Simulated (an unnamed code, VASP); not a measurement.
## Cross-check of WS2 (Tungstenite) between VASP and the unnamed code

Aim: how closely do two programs agree when they are given the same cell, functional and k mesh? The cell is taken from a series of runs on this material, whose earlier steps may have relaxed, scaled, displaced or heated it; both programs get it as it stands.

Main program and level: unnamed code; plane waves, with VASP 6.6.1 beside it; r2SCAN with D4 and r2SCAN.

## Step 1: The structure

It takes space group P6_3/mmc (No. 194, hexagonal). Conventional cell: a = 3.180 Å, b = 3.180 Å, c = 12.000 Å, α = 90.00°, β = 90.00°, γ = 120.00°. W has 6 S at 2.41 Å nearest. Nearest to S lie 3 W at 2.41 Å. Farther neighbours and most contacts between anions are not listed.

## Step 2: unnamed code: single point, r2SCAN with D4, pair 1

Unnamed-code runs on PAW files that the input asks for by source.

A single point takes one fixed geometry, so differences don't come from the geometry; what else differs is listed under the comparison.

Contents of input.yaml:

```yaml
crystal:
  lattice:
    - [3.18, 0.0, 0.0]
    - [-1.59, 2.753960784, 0.0]
    - [0.0, 0.0, 12.0]
  atoms:
    - { symbol: W, position: [0.3333333333, 0.6666666667, 0.2708333333] }
    - { symbol: W, position: [0.6666666667, 0.3333333333, 0.7708333333] }
    - { symbol: S, position: [0.3333333333, 0.6666666667, 0.640625] }
    - { symbol: S, position: [0.6666666667, 0.3333333333, 0.140625] }
    - { symbol: S, position: [0.3333333333, 0.6666666667, 0.9010416667] }
    - { symbol: S, position: [0.6666666667, 0.3333333333, 0.4010416667] }
kpoints:
  mp_grid: { grid: [12, 12, 2] }
hamiltonian:
  xc: r2scan
  pseudopotentials: { kind: paw, source: dft }
  dispersion: d4
scf:
  occupations: { method: fixed }
  n_extra_bands: 6
  convergence: { dr2_threshold: 1.0e-09 }
output:
  eigenvalues: true
  forces: true
  stress: true
```

Command:

```bash
dft run input.yaml --threads 16 --pin off --max-ram 73728MiB --backend cpu --events-out ev --progress --plain --runs-dir out
```

Numbers of over 12 decimals in the logs are rounded to 6 here.

The program printed:

```text
Warning: output.stress: scf.convergence.dr2_threshold = 1e-9 eV is looser than the 6e-10 eV advised for a printed stress (1e-10 eV for each atom of the cell: 6). What an SCF threshold leaves in a stress goes as its square root, and in the free energy as the threshold itself, and one threshold admits the most on a small cell: [figures from the program's tests cut] Set scf.convergence.dr2_threshold to 6e-10 eV or tighter. The threshold is an SCF's pass mark: one that does not reach it within its budget of iterations ends unconverged, or closes short of it on a stop that the run arms, and scf.convergence.dr2_threshold's page says what that costs each kind of run
scf.n_extra_bands = 6 over 40 filled bands (N_el = 80.0): the run solves 46 bands
Engine: dft, aarch64-unknown-linux-gnu
Pseudopotentials: kind: paw
Pseudopotential: W, paw, valence charge 28, recommended cutoff 950 eV (meta_gga), W.paw
Pseudopotential: S, paw, valence charge 6, recommended cutoff 510 eV (normal), S.paw
Functional definition: r2SCAN
  parameter k0 = 0.174
  parameter k1 = 0.065
  parameter a1 = 4.9479
  exchange = r2scan_x(k0 = k0, k1 = k1, a1 = a1)
  correlation = r2scan_c
Crystal: 6 atoms, lattice volume = 105.091 Å³
Basis set: ecut = 950 eV, 6883 PW (Γ), exchange–correlation on 144×144×540 points (64 copies of the dense FFT grid, shifted against one another)
Bands: 46, of which v1, the nominal top of the filled ones, is band 40 counted from 1 (39 counted from 0)
Symmetry: 24 space group operations
Space group: P63/mmc (ITA 194), of the structure as read, at distance tolerance 4.7e-5 Å
k-points: 38 of 288
Non-local potential: W, projectors of the file, l = 0: 3, l = 1: 3, l = 2: 2, l = 3: 3
Non-local potential: S, projectors of the file, l = 0: 2, l = 1: 2, l = 2: 2
PAW form: soft (Blöchl's): semilocal exchange-correlation on the pseudo side does not see the compensation charge
PAW frozen core: W, regenerated for the run's functional (the file was generated under x = pbe(κ = 0.804, μ = 0.219515), c = pbe(β = 0.066725))
PAW frozen core: S, regenerated for the run's functional (the file was generated under x = pbe(κ = 0.804, μ = 0.219515), c = pbe(β = 0.066725))
PAW one-centre angular grid: W, 974 points (default); XC on 224 Gauss nodes
PAW one-centre angular grid: S, 302 points (default); XC on 160 Gauss nodes
Initial density: superposition of atomic densities (chi_scale 0.1, normalization cell, long waves kept (reshape's long-wave potential 0.03 eV rms))
Initial wavefunctions: pseudopotential atomic-orbital guess
Functional: x = r2scan, c = r2scan; τ floored in thin density (d = 2e-4 eV/Å³)
SCF iter   1: F=—  HF=-39414.148155 eV  |F-HF|=—  |Δ(HF+E_count)|=         —  Δρ=4.09e-2  dr2=2.98e0  dr2_τ=2.07e-1  ethr=3.10e-3  ⟨swp⟩=5.2  Hψ=6489  notcnv=0  defer=71
preconditioner: auto → Resta (q_TF=auto, 2.607 Å⁻¹)  ε∞=7.0  [insulator: Δε(μ)=0.659 eV  Ē_g=8.869 eV  n_scr=38 (ndim 8)  ℏωp=21.7 eV  f_vac=0.015  ε∞_Penn≈7.0]
SCF iter   2: F=—  HF=-39413.966255 eV  |F-HF|=—  |Δ(HF+E_count)|=   1.82e-1  Δρ=2.58e-2  dr2=8.92e-1  dr2_τ=2.98e-2  ethr=3.10e-3  ⟨swp⟩=2.6  Hψ=2345  notcnv=0  defer=124
SCF iter   3: F=—  HF=-39413.902321 eV  |F-HF|=—  |Δ(HF+E_count)|=   6.39e-2  Δρ=9.28e-3  dr2=1.92e-1  dr2_τ=5.36e-2  ethr=1.12e-3  ⟨swp⟩=4.2  Hψ=3929  notcnv=0  defer=135
SCF iter   4: F=—  HF=-39413.870700 eV  |F-HF|=—  |Δ(HF+E_count)|=   3.16e-2  Δρ=3.48e-3  dr2=1.26e-2  dr2_τ=9.41e-4  ethr=2.40e-4  ⟨swp⟩=4.2  Hψ=3387  notcnv=0  defer=143
SCF iter   5: F=—  HF=-39413.872196 eV  |F-HF|=—  |Δ(HF+E_count)|=   1.50e-3  Δρ=1.11e-3  dr2=1.40e-3  dr2_τ=5.61e-4  ethr=1.57e-5  ⟨swp⟩=2.7  Hψ=3262  notcnv=0  defer=150
SCF iter   6: F=—  HF=-39413.871701 eV  |F-HF|=—  |Δ(HF+E_count)|=   4.94e-4  Δρ=4.77e-4  dr2=2.07e-4  dr2_τ=3.51e-5  ethr=1.75e-6  ⟨swp⟩=2.0  Hψ=3289  notcnv=0  defer=150
SCF iter   7: F=—  HF=-39413.871740 eV  |F-HF|=—  |Δ(HF+E_count)|=   3.89e-5  Δρ=1.97e-4  dr2=4.36e-5  dr2_τ=7.35e-6  ethr=2.59e-7  ⟨swp⟩=3.1  Hψ=3795  notcnv=0  defer=142
SCF iter   8: F=—  HF=-39413.871735 eV  |F-HF|=—  |Δ(HF+E_count)|=   5.22e-6  Δρ=3.12e-5  dr2=1.07e-6  dr2_τ=5.36e-8  ethr=5.45e-8  ⟨swp⟩=2.0  Hψ=2375  notcnv=0  defer=134
SCF iter   9: F=—  HF=-39413.871441 eV  |F-HF|=—  |Δ(HF+E_count)|=   2.94e-4  Δρ=4.43e-6  dr2=2.00e-8  dr2_τ=1.15e-8  ethr=1.34e-9  ⟨swp⟩=2.0  Hψ=3109  notcnv=0  defer=91
SCF iter  10: F=-39413.871441 eV  HF=-39413.871441 eV  |F-HF|=5.09e-11  |Δ(HF+E_count)|=   1.36e-8  Δρ=9.21e-7  dr2=8.31e-10  dr2_τ=1.40e-10  ethr=1.25e-12  ⟨swp⟩=13.6  Hψ=12753  notcnv=0
SCF 1 converged in 10 iterations: F = -39413.871441 eV  dr2 = 8.31e-10
  greatest PAW one-centre occupation: 0.999 electrons in one spin orbital (limit 2), on the W atom at site 1 (counted from 0), in its partial waves of l = 0
SCF converged after 10 iterations
Free energy (F): -39413.871441 eV
Harris-Foulkes:  -39413.871441 eV  (|F-HF|=5.09e-11)
Internal energy: -39413.871441 eV  (E = F + TS)
E sigma→0 (E₀):  -39413.871441 eV
Fermi energy:    13.558317 eV
--- Per-component energies (eV) ---
  E_band       = -767.070375
  E_kinetic    = 1975.780228
  E_local      = -27343.338682  (includes V_loc(G=0)·N_el)
  E_nonlocal   = 3545.511127
  E_hartree    = 9995.625419
  E_xc         = -829.105268
  E_vxc        = -1073.550321  (∫ρ·V_xc dr)
  E_paw        = -17577.762649  (= ΣΔE_a)
  E_vpaw       = 2071.533121  (= ΣTr[D̂ρ^β])
  E_aug_tail   = -0.000115  (compensation charges beyond the density's cutoff)
  E_vtau       = 65.745504  (kinetic-family band-sum trace: ∫τ·v_τ [+ j·A + Jᵃ·Aᵃ] dr)
  E_ewald      = -9178.149081
  E_disp       = -0.965392  (pairwise vdW)
  E_core_change = -1.467027  (= ΣΔE_core)
  E_smearing   = -0.000000  (= −TS)
  E_closure    = 0.000000  (closes the sum)
  Σ components = -39413.871441   (vs F -39413.871441, Δ=0.00e0)
--- Forces (eV/Å), atoms counted from 1 ---
  atom   1  W      0.00000000    -0.00000000     0.00000000
  atom   2  W      0.00000000     0.00000000     0.00000000
  atom   3  S      0.00000000     0.00000000     0.23585545
  atom   4  S      0.00000000    -0.00000000     0.23585545
  atom   5  S      0.00000000     0.00000000    -0.23585545
  atom   6  S      0.00000000    -0.00000000    -0.23585545
  max |Σ_I F_I| component: 1.39e-17 eV/Å
--- Stress (GPa, compression-positive) ---
       -0.916711       0.000000       0.000000
        0.000000      -0.916711       0.000000
        0.000000       0.000000       0.983190
  P = ⅓ Tr σ = -0.2834 GPa (-2.834 kbar)
--- Band table (eV; the first three rows and the last of 38) ---
  k-point 0: bands = [... 36 lower, 10.9989, 12.0852, 12.2483, 13.5583, 15.7836, 15.7836, 15.7936, 15.7936, ... 2 higher]
  k-point 1: bands = [... 36 lower, 10.9576, 10.9576, 13.2489, 13.2489, 15.7659, 15.7659, 15.7659, 15.7659, ... 2 higher]
  k-point 2: bands = [... 36 lower, 11.0231, 12.1576, 12.2536, 13.2711, 15.6732, 15.7063, 15.7120, 15.7777, ... 2 higher]
  k-point 37: bands = [... 36 lower, 10.1679, 10.1679, 12.6823, 12.6823, 14.6503, 14.6503, 16.1658, 16.1658, ... 2 higher]
```

Wall time 5.5 s (16 threads of Arm Neoverse V2, shared host); peak memory 2.6 GiB.

The run ends at a pressure of -0.28 GPa, with forces up to 0.24 eV/Å.

## Step 3: VASP: single point, r2SCAN with D4, pair 1

The same cell, functional and mesh now go to VASP, with its own data sets.

Lines of VASP's logs that name or quote its potential files are left out.

Contents of INCAR:

```
SYSTEM = WS2
PREC = Accurate
ENCUT = 660
EDIFF = 1E-06
NELM = 120
ISMEAR = 0
SIGMA = 0.01
LREAL = .FALSE.
ALGO = Normal
METAGGA = R2SCAN
IVDW = 13
VDW_S6 = 1
VDW_S8 = 0.6018749
VDW_A1 = 0.51559235
VDW_A2 = 5.77342911
LASPH = .TRUE.
NBANDS = 24
LORBIT = 11
LWAVE = .FALSE.
LCHARG = .FALSE.
ISIF = 2
GGA_COMPAT = .FALSE.
EFERMI = MIDGAP
LMIXTAU = .TRUE.
KPAR = 2
```

Contents of POSCAR:

```
WS2
1.0
    3.1800000000      0.0000000000      0.0000000000
   -1.5900000000      2.7539607840      0.0000000000
    0.0000000000      0.0000000000     12.0000000000
W S
2 4
Direct
    0.3333333332      0.6666666668      0.2708333333
    0.6666666666      0.3333333334      0.7708333333
    0.3333333332      0.6666666668      0.6406250000
    0.6666666666      0.3333333334      0.1406249999
    0.3333333332      0.6666666668      0.9010416666
    0.6666666666      0.3333333334      0.4010416666
```

Contents of KPOINTS:

```
Automatic mesh
0
Gamma
12 12 2
0 0 0
```

PAW data sets: W and S (PBE family, release 64).

Command:

```bash
mpirun -np 2 vasp_std
```

The program printed:

```text
[banner, memory and clock lines left out]
running    2 mpi-ranks, on    1 nodes
 distrk:  each k-point on    1 cores,    2 groups
 distr:  one band on    1 cores,    1 groups

 POSCAR found type information on POSCAR W S
 POSCAR found :  2 types and       6 ions
|                                                                             |
|               ----> ADVICE to this user running VASP <----                  |
|                                                                             |
|     You enforced a specific xc type in the INCAR file but a different       |
|     [... a line on the potential file left out ...]
|     I HOPE YOU KNOW WHAT YOU ARE DOING!                                     |
|                                                                             |

 LDA part: xc-table for (None), standard interpolation
 POSCAR, INCAR and KPOINTS ok, starting setup
 FFT: planning ... GRIDC
 FFT: planning ... GRID_SOFT
 FFT: planning ... GRID
 WAVECAR not read
 entering main loop
       N       E                     dE             d eps       ncg     rms          rms(c)
DAV:   1     0.132358622370E+03    0.13236E+03   -0.19330E+04  1824   0.167E+03
DAV:   2    -0.126974995909E+03   -0.25933E+03   -0.24999E+03  2408   0.330E+02
DAV:   3    -0.146624116427E+03   -0.19649E+02   -0.19486E+02  2472   0.824E+01
DAV:   4    -0.147086180775E+03   -0.46206E+00   -0.46039E+00  2448   0.143E+01
DAV:   5    -0.147098610333E+03   -0.12430E-01   -0.12422E-01  2544   0.206E+00    0.363E+01
DAV:   6    -0.145451286231E+03    0.16473E+01   -0.11996E+01  2576   0.180E+01    0.197E+01
DAV:   7    -0.140927515397E+03    0.45238E+01   -0.43617E+00  2496   0.134E+01    0.103E+01
DAV:   8    -0.140255493229E+03    0.67202E+00   -0.88140E-01  2576   0.647E+00    0.605E-01
DAV:   9    -0.139758835758E+03    0.49666E+00   -0.18368E-01  2288   0.311E+00    0.597E-01
DAV:  10    -0.140172415359E+03   -0.41358E+00   -0.20880E-01  2144   0.353E+00    0.608E-01
DAV:  11    -0.140212798395E+03   -0.40383E-01   -0.91275E-03  2400   0.868E-01    0.388E-01
DAV:  12    -0.140256718008E+03   -0.43920E-01   -0.29092E-02  2104   0.153E+00    0.212E-01
DAV:  13    -0.140258627501E+03   -0.19095E-02   -0.32781E-03  2264   0.471E-01    0.853E-02
DAV:  14    -0.140259026779E+03   -0.39928E-03   -0.65804E-04  2480   0.224E-01    0.592E-02
DAV:  15    -0.140259048399E+03   -0.21620E-04   -0.17292E-04  2320   0.121E-01    0.312E-02
DAV:  16    -0.140259112538E+03   -0.64139E-04   -0.83041E-05  2520   0.685E-02    0.132E-02
DAV:  17    -0.140259116493E+03   -0.39554E-05   -0.53937E-06  2344   0.200E-02    0.120E-02
DAV:  18    -0.140259116364E+03    0.12929E-06   -0.31698E-07  1504   0.406E-03
   1 F= -.14122370E+03 E0= -.14122370E+03  d E =0.000000E+00
```

From OUTCAR (step 3):

```text
ion  position               nearest neighbor table
   1  0.333  0.667  0.271-   6 2.41   6 2.41   6 2.41   4 2.41   4 2.41   4 2.41
   2  0.667  0.333  0.771-   3 2.41   5 2.41   3 2.41   5 2.41   3 2.41   5 2.41
   3  0.333  0.667  0.641-   2 2.41   2 2.41   2 2.41
   4  0.667  0.333  0.141-   1 2.41   1 2.41   1 2.41
   5  0.333  0.667  0.901-   2 2.41   2 2.41   2 2.41
   6  0.667  0.333  0.401-   1 2.41   1 2.41   1 2.41

  LATTYP: Found a hexagonal cell.
 ALAT       =     3.1800000000
 C/A-ratio  =     3.7735849057

 Subroutine GETGRP returns: Found 24 space group operations
 (whereof  6 operations were pure point group operations)

The static configuration has the point symmetry C_3v.
 The point group associated with its full space group is D_6h.

 Found     38 irreducible k-points:

   k-points           NKPTS =     38   k-points in BZ     NKDIM =     38   number of bands    NBANDS=     24

   dimension x,y,z NGX =    28 NGY =   28 NGZ =  108
   dimension x,y,z NGXF=    56 NGYF=   56 NGZF=  216

   ENCUT  =  660.0 eV  48.51 Ry    6.96 a.u.   6.66  6.66 25.14*2*pi/ulx,y,z

   NELECT =      36.0000    total number of electrons

 k-points in reciprocal lattice and weights: Automatic mesh
   0.00000000  0.00000000  0.00000000       0.003
   0.08333333  0.00000000  0.00000000       0.021
   0.16666667 -0.00000000  0.00000000       0.021
   0.25000000  0.00000000  0.00000000       0.021
   0.33333333  0.00000000  0.00000000       0.021
   0.41666667 -0.00000000  0.00000000       0.021
   0.50000000  0.00000000  0.00000000       0.010
   0.08333333  0.08333333  0.00000000       0.021
   0.16666667  0.08333333  0.00000000       0.042
[...]
0.33333333  0.25000000  0.50000000       0.042
   0.33333333  0.33333333  0.50000000       0.007

 average (electrostatic) potential at core
       1 -45.5740       2 -45.5740       3 -88.6364       4 -88.6364       5 -88.6364
       6 -88.6364

 E-fermi :   7.0158

 k-point     1 :       0.0000    0.0000    0.0000
  band No.  band energies     occupation
    ...
     14       4.0098      2.00000
     15       4.0098      2.00000
     16       5.1088      2.00000
     17       5.2480      2.00000
     18       6.5384      2.00000
     19       8.7788      0.00000
     20       8.7788      0.00000
     21       8.7938      0.00000
     22       8.7938      0.00000
     23       8.7961      0.00000
    ...

 k-point     2 :       0.0833    0.0000    0.0000
  band No.  band energies     occupation
    ...
     14       3.8283      2.00000
     15       4.0367      2.00000
     16       5.1761      2.00000
     17       5.2527      2.00000
     18       6.2547      2.00000
     19       8.6727      0.00000
     20       8.7020      0.00000
     21       8.7118      0.00000
     22       8.7736      0.00000
     23       8.8157      0.00000
    ...

 k-point     3 :       0.1667   -0.0000    0.0000
  band No.  band energies     occupation
    ...
     14       3.4014      2.00000
     15       3.9486      2.00000
     16       4.9769      2.00000
     17       5.1769      2.00000
     18       5.5489      2.00000
     19       8.1427      0.00000
     20       8.4248      0.00000
     21       8.6848      0.00000
     22       8.7546      0.00000
     23       8.8340      0.00000
    ...

  DFT-D4 for vdW energy calculation

  Edisp (eV):   -0.96458

  Total      -1.15274    -1.15274     0.20526     0.00000     0.00000     0.00000
  in kB     -17.57414   -17.57414     3.12925     0.00000     0.00000     0.00000
  external pressure =      -10.67 kB  Pullay stress =        0.00 kB

  energy-cutoff  :      660.00
  volume of cell :      105.09
      direct lattice vectors                 reciprocal lattice vectors
     3.180000000  0.000000000  0.000000000     0.314465409  0.181556688  0.000000000
    -1.590000000  2.753960784  0.000000000     0.000000000  0.363113377  0.000000000
     0.000000000  0.000000000 12.000000000     0.000000000  0.000000000  0.083333333

 POSITION                                       TOTAL-FORCE (eV/Angst)
 -----------------------------------------------------------------------------------
     -0.00000      1.83597      3.25000        -0.000000      0.000000      0.000000
      1.59000      0.91799      9.25000         0.000000     -0.000000      0.000000
     -0.00000      1.83597      7.68750        -0.000000      0.000000      0.302176
      1.59000      0.91799      1.68750         0.000000     -0.000000      0.302176
     -0.00000      1.83597     10.81250        -0.000000     -0.000000     -0.302176
      1.59000      0.91799      4.81250         0.000000     -0.000000     -0.302176
 -----------------------------------------------------------------------------------
    total drift:                                0.000001     -0.000001      0.000001

  FREE ENERGIE OF THE ION-ELECTRON SYSTEM (eV)
  ---------------------------------------------------
  free  energy   TOTEN  =      -141.2237009161 eV

  energy  without entropy=     -141.2237009161  energy(sigma->0) =     -141.22370092

 total charge
# of ion       s       p       d       tot
------------------------------------------
    1        0.542   0.712   4.242   5.496
    2        0.542   0.712   4.242   5.496
    3        1.353   2.383   0.000   3.735
    4        1.353   2.383   0.000   3.735
    5        1.353   2.383   0.000   3.735
    6        1.353   2.383   0.000   3.735
--------------------------------------------------
tot          6.495  10.953   8.485  25.933

[... 3 further parts left out ...]
```

The run ends at a pressure of -1.07 GPa, with forces up to 0.30 eV/Å.

## Step 4: Comparison

Known differences besides the potentials themselves: VASP keeps PBE cores, the unnamed code makes them for the functional; fixed occupations in the unnamed code, narrow Gaussian smearing in VASP; the data sets hold 80 valence electrons in the unnamed code (on PAW files that the input asks for by source) and 36 in VASP; the cutoff is 950 eV in the unnamed code and 660 eV in VASP. Total energies have different zeros and are not compared.

Both answers:

| quantity | unnamed code | VASP | difference |
| --- | --- | --- | --- |
| pressure (GPa) | -0.28 | -1.07 | +0.78 |
| gap on the k mesh (eV) | 0.936 | 0.955 | -0.018 |

Forces (eV/Å; atoms numbered as in POSCAR):

| atom | unnamed code x, y, z | VASP x, y, z |
| --- | --- | --- |
| W1 | 0.000, 0.000, 0.000 | 0.000, 0.000, 0.000 |
| W2 | 0.000, 0.000, 0.000 | 0.000, 0.000, 0.000 |
| S3 | 0.000, 0.000, 0.236 | 0.000, 0.000, 0.302 |
| S4 | 0.000, 0.000, 0.236 | 0.000, 0.000, 0.302 |
| S5 | 0.000, 0.000, -0.236 | 0.000, 0.000, -0.302 |
| S6 | 0.000, 0.000, -0.236 | 0.000, 0.000, -0.302 |

The forces differ by 31 meV/Å r.m.s., which is 21.9 % of the r.m.s. force of 0.142 eV/Å (both taken over all components). A gap on the mesh is an upper bound, since the band edges may lie between its points; neither run holds spin-orbit coupling, which can move the band edges of a compound of W.

## Step 5: What the set-up changes

Further runs change the set-up of one program: the unnamed code's method, potentials or start, or VASP's data sets, cutoff or form of LDA. The table gives the unnamed code less VASP for each quantity, since a change that brings one quantity closer may part another.

| run | r.m.s. force difference (meV/Å) | pressure (GPa) | gap on the k mesh (eV) |
| --- | --- | --- | --- |
| as above | 31 | 0.78 | -0.018 |
| VASP with the data sets W_sv and S and a cutoff of 550 eV | 6.3 | -0.13 | -0.013 |

[end of part 1 of 2]

[Lines on the potential files, build, host, timing and source positions are cut from VASP's logs without a mark.]

[Logs are printed without paths, hosts, clocks, repeated set-up lines and the standing remarks that a program may print on its own settings, such as how far it seeks lower states.]

[Hosts, paths, dates, database ids (printed as entryN), source tags and the programs' standing remarks are cut or masked in the printed files.]

[VASP runs that did not converge can be left out without a line of their own.]
